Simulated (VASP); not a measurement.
# HfCo (Pm-3m) in VASP: notebook, part 2 of 2

VASP 6.6.1. The steps go on from the part before.

### 3 Single point, PBEsol, collinear spin, ferromagnetic start

This run uses another cell than the first one, of 15.84 Å³/atom.

File INCAR:

```
PREC = Accurate
ENCUT = 520
EDIFF = 1E-7
ISMEAR = -1
SIGMA = 0.1
LREAL = False
LASPH = True
NELM = 150
ALGO = Normal
ISIF = 2
LWAVE = False
LCHARG = False
ISPIN = 2
MAGMOM = 0 1.8
LORBIT = 11
LMAXMIX = 4
GGA = PS
NBANDS = 20
```

File KPOINTS:

```
regular mesh
0
Gamma
  7 7 7
```

File POSCAR:

```
HfCo
1.0
    3.1640000000      0.0000000000      0.0000000000
    0.0000000000      3.1640000000      0.0000000000
    0.0000000000      0.0000000000      3.1640000000
Hf Co
1 1
Direct
    0.5000000000      0.5000000000      0.5000000000
    0.0000000000      0.0000000000      0.0000000000
```

Potentials or basis: VASP PAW PBE potentials, release 64 (Hf_pv, Co).

Started as:

```
cat potpaw_PBE.64/Hf_pv/POTCAR potpaw_PBE.64/Co/POTCAR > POTCAR
mpirun -np 1 vasp_std > vasp.out
```

OUTCAR:

```text
PREC = Accurate
   ENCUT = 520
   EDIFF = 1E-7
   ISMEAR = -1
   LREAL = False
   LASPH = True
   NELM = 150
   ISIF = 2
   ISPIN = 2
   LORBIT = 11
   GGA = PS

 ion  position               nearest neighbor table
   1  0.500  0.500  0.500-   2 2.74   2 2.74   2 2.74   2 2.74   2 2.74   2 2.74   2 2.74   2 2.74

   2  0.000  0.000  0.000-   1 2.74   1 2.74   1 2.74   1 2.74   1 2.74   1 2.74   1 2.74   1 2.74

  LATTYP: Found a simple cubic cell.
 ALAT       =     3.1640000000

  Lattice vectors:

 A1 = (   3.1640000000,   0.0000000000,   0.0000000000)
 A2 = (   0.0000000000,   3.1640000000,   0.0000000000)
 A3 = (   0.0000000000,   0.0000000000,   3.1640000000)

Analysis of symmetry for initial positions (statically):
=====================================================================
 Subroutine PRICEL returns:
 Original cell was already a primitive cell.

 Routine SETGRP: Setting up the symmetry group for a
 simple cubic supercell.

 Subroutine GETGRP returns: Found 48 space group operations
 (whereof 48 operations were pure point group operations)
 out of a pool of 48 trial point group operations.

The static configuration has the point symmetry O_h .

Analysis of symmetry for dynamics (positions and initial velocities):
=====================================================================
 Subroutine PRICEL returns:
 Original cell was already a primitive cell.

 Routine SETGRP: Setting up the symmetry group for a
 simple cubic supercell.

 Subroutine GETGRP returns: Found 48 space group operations
 (whereof 48 operations were pure point group operations)
 out of a pool of 48 trial point group operations.

The dynamic configuration has the point symmetry O_h .

Analysis of structural, dynamic, and magnetic symmetry:
=====================================================================
[... 147 lines left out ...]
 Free energy of the ion-electron system (eV)
  ---------------------------------------------------
  ext. energy  EPLUGINS =         0.00000000
  ---------------------------------------------------
  free energy    TOTEN  =       -19.04616207 eV

  energy without entropy =      -18.98264803  energy(sigma->0) =      -19.01440505

 E-fermi :   6.9860     XC(G=0): -12.3778

 val. band max:        6.9846020723   @ k =   0.4286   0.2857   0.2857
 cond. band min:       7.0297638427   @ k =   0.4286   0.1429   0.0000
 fundamental gap:      0.0451617704
 Fermi energy:         6.9860070718

 spin component 1

 k-point     1 :       0.0000    0.0000    0.0000
  band No.  band energies     occupation
      1     -23.4516      1.00000
      2     -23.4516      1.00000
      3     -23.4516      1.00000
      4      -1.2082      1.00000
      5       3.4162      1.00000
      6       3.4162      1.00000
[... 436 lines left out ...]
      6       4.5658      1.00000
[... 12 lines left out ...]
     19      19.8086      0.00000
     20      20.9465      0.00000
 Fermi energy:         6.9860070718

 spin component 2

 k-point     1 :       0.0000    0.0000    0.0000
  band No.  band energies     occupation
      1     -23.4211      1.00000
      2     -23.4211      1.00000
      3     -23.4211      1.00000
      4      -1.1970      1.00000
      5       3.0334      1.00000
      6       3.0334      1.00000
[... 449 lines left out ...]
     19      19.8351      0.00000
     20      20.9092      0.00000

------------------------ aborting loop because EDIFF is reached ----------------------------------------

  FORCE on cell =-STRESS in cart. coord.  units (eV):
  Direction    XX          YY          ZZ          XY          YZ          ZX
  --------------------------------------------------------------------------------------
  -------------------------------------------------------------------------------------
  Total       -1.6209767     -1.6209767     -1.6209767     -0.0000000      0.0000000      0.0000000
  in kB      -81.9932202    -81.9932202    -81.9932202     -0.0000000      0.0000000      0.0000000
  external PRESSURE =     -81.9932202 kB  Pullay stress =       0.0000000 kB

 VOLUME and BASIS-vectors are now :
 -----------------------------------------------------------------------------
  energy-cutoff  :      520.00
  volume of cell :       31.67
      direct lattice vectors                 reciprocal lattice vectors
     3.164000000  0.000000000  0.000000000     0.316055626  0.000000000  0.000000000
     0.000000000  3.164000000  0.000000000     0.000000000  0.316055626  0.000000000
     0.000000000  0.000000000  3.164000000     0.000000000  0.000000000  0.316055626

 POSITION                                       TOTAL-FORCE (eV/Angst)
 -----------------------------------------------------------------------------------
      1.58200      1.58200      1.58200         0.000000      0.000000      0.000000
      0.00000      0.00000      0.00000         0.000000      0.000000      0.000000
 -----------------------------------------------------------------------------------
    total drift:                                0.000000      0.000000     -0.000000

  FREE ENERGIE OF THE ION-ELECTRON SYSTEM (eV)
  ---------------------------------------------------
  free  energy   TOTEN  =       -19.0461620682 eV

  energy  without entropy=      -18.9826480286  energy(sigma->0) =      -19.01440505

 total charge

# of ion       s       p       d       tot
------------------------------------------
    1        0.395   6.499   1.546   8.440
    2        0.508   0.411   7.345   8.265
--------------------------------------------------
tot          0.903   6.911   8.891  16.705

 magnetization (x)

# of ion       s       p       d       tot
------------------------------------------
    1        0.002   0.023   0.052   0.077
    2       -0.025   0.001  -0.676  -0.700
--------------------------------------------------
tot         -0.023   0.024  -0.624  -0.623
```

OSZICAR:

```text
N       E                     dE             d eps       ncg     rms          rms(c)
DAV:   1     0.820186095821E+02    0.82019E+02   -0.87966E+03  1616   0.990E+02
DAV:   2    -0.164873095223E+02   -0.98506E+02   -0.90500E+02  1720   0.244E+02
DAV:   3    -0.208012370500E+02   -0.43139E+01   -0.42035E+01  1828   0.489E+01
[... 13 lines left out ...]
DAV:  17    -0.190461626668E+02   -0.18694E-04   -0.67070E-05  2152   0.921E-02    0.487E-02
DAV:  18    -0.190461621018E+02    0.56503E-06   -0.22631E-05  2224   0.441E-02    0.146E-02
DAV:  19    -0.190461640491E+02   -0.19473E-05   -0.67428E-06  2320   0.224E-02    0.197E-02
DAV:  20    -0.190461622294E+02    0.18197E-05   -0.18589E-06  2268   0.158E-02    0.656E-03
DAV:  21    -0.190461620629E+02    0.16652E-06   -0.23322E-07  1296   0.440E-03    0.242E-03
DAV:  22    -0.190461620682E+02   -0.53230E-08   -0.44814E-08   868   0.175E-03
   1 F= -.19046162E+02 E0= -.19014405E+02  d E =-.635140E-01  mag=    -0.5953
```

stdout:

```text
POSCAR found type information on POSCAR HfCo
 POSCAR found :  2 types and       2 ions
 scaLAPACK will be used
 -----------------------------------------------------------------------------
|                                                                             |
|                                                                             |
|     You enforced a specific xc type in the INCAR file but a different       |
|     I HOPE YOU KNOW WHAT YOU ARE DOING!                                     |
|                                                                             |
 -----------------------------------------------------------------------------

 LDA part: xc-table for (Slater+PW92), standard interpolation
 POSCAR, INCAR and KPOINTS ok, starting setup
 FFT: planning ... GRIDC
 FFT: planning ... GRID_SOFT
 FFT: planning ... GRID
 WAVECAR not read
 entering main loop
```

It took 13 s on 1 thread of Intel Xeon 6975P-C (Granite Rapids), shared host; peak memory 0.16 GiB.

Results:

```
Free energy                                           : -19.0462 eV
Pressure                                              : -8.2 GPa
Net moment                                            : -0.60 μB per cell
Site moments                                          : Hf +0.08; Co -0.70 μB
Valence electrons inside the program's atomic spheres : Hf 8.44; Co 8.27
```

Levels at points of the mesh, in eV from the Fermi level:
Spin up:
| k point | band 6 | band 7 | band 8 | band 9 | band 10 | band 11 | band 12 | band 13 |
| --- | --- | --- | --- | --- | --- | --- | --- | --- |
| (0.00, 0.00, 0.00) | -3.57 | -1.21 | -1.21 | -1.21 | 1.27 | 1.27 | 5.23 | 5.23 |
Spin down:
| k point | band 5 | band 6 | band 7 | band 8 | band 9 | band 10 | band 11 | band 12 | band 13 | band 14 |
| --- | --- | --- | --- | --- | --- | --- | --- | --- | --- | --- |
| (0.00, 0.00, 0.00) | -3.95 | -3.95 | -1.66 | -1.66 | -1.66 | 0.81 | 0.81 | 5.21 | 5.21 | 5.21 |

Caveat: the cell stands under tension; the PAW data sets were made with another functional, which shifts forces and pressure a little; spin-orbit coupling is left out, which moves the levels of the heavy elements.
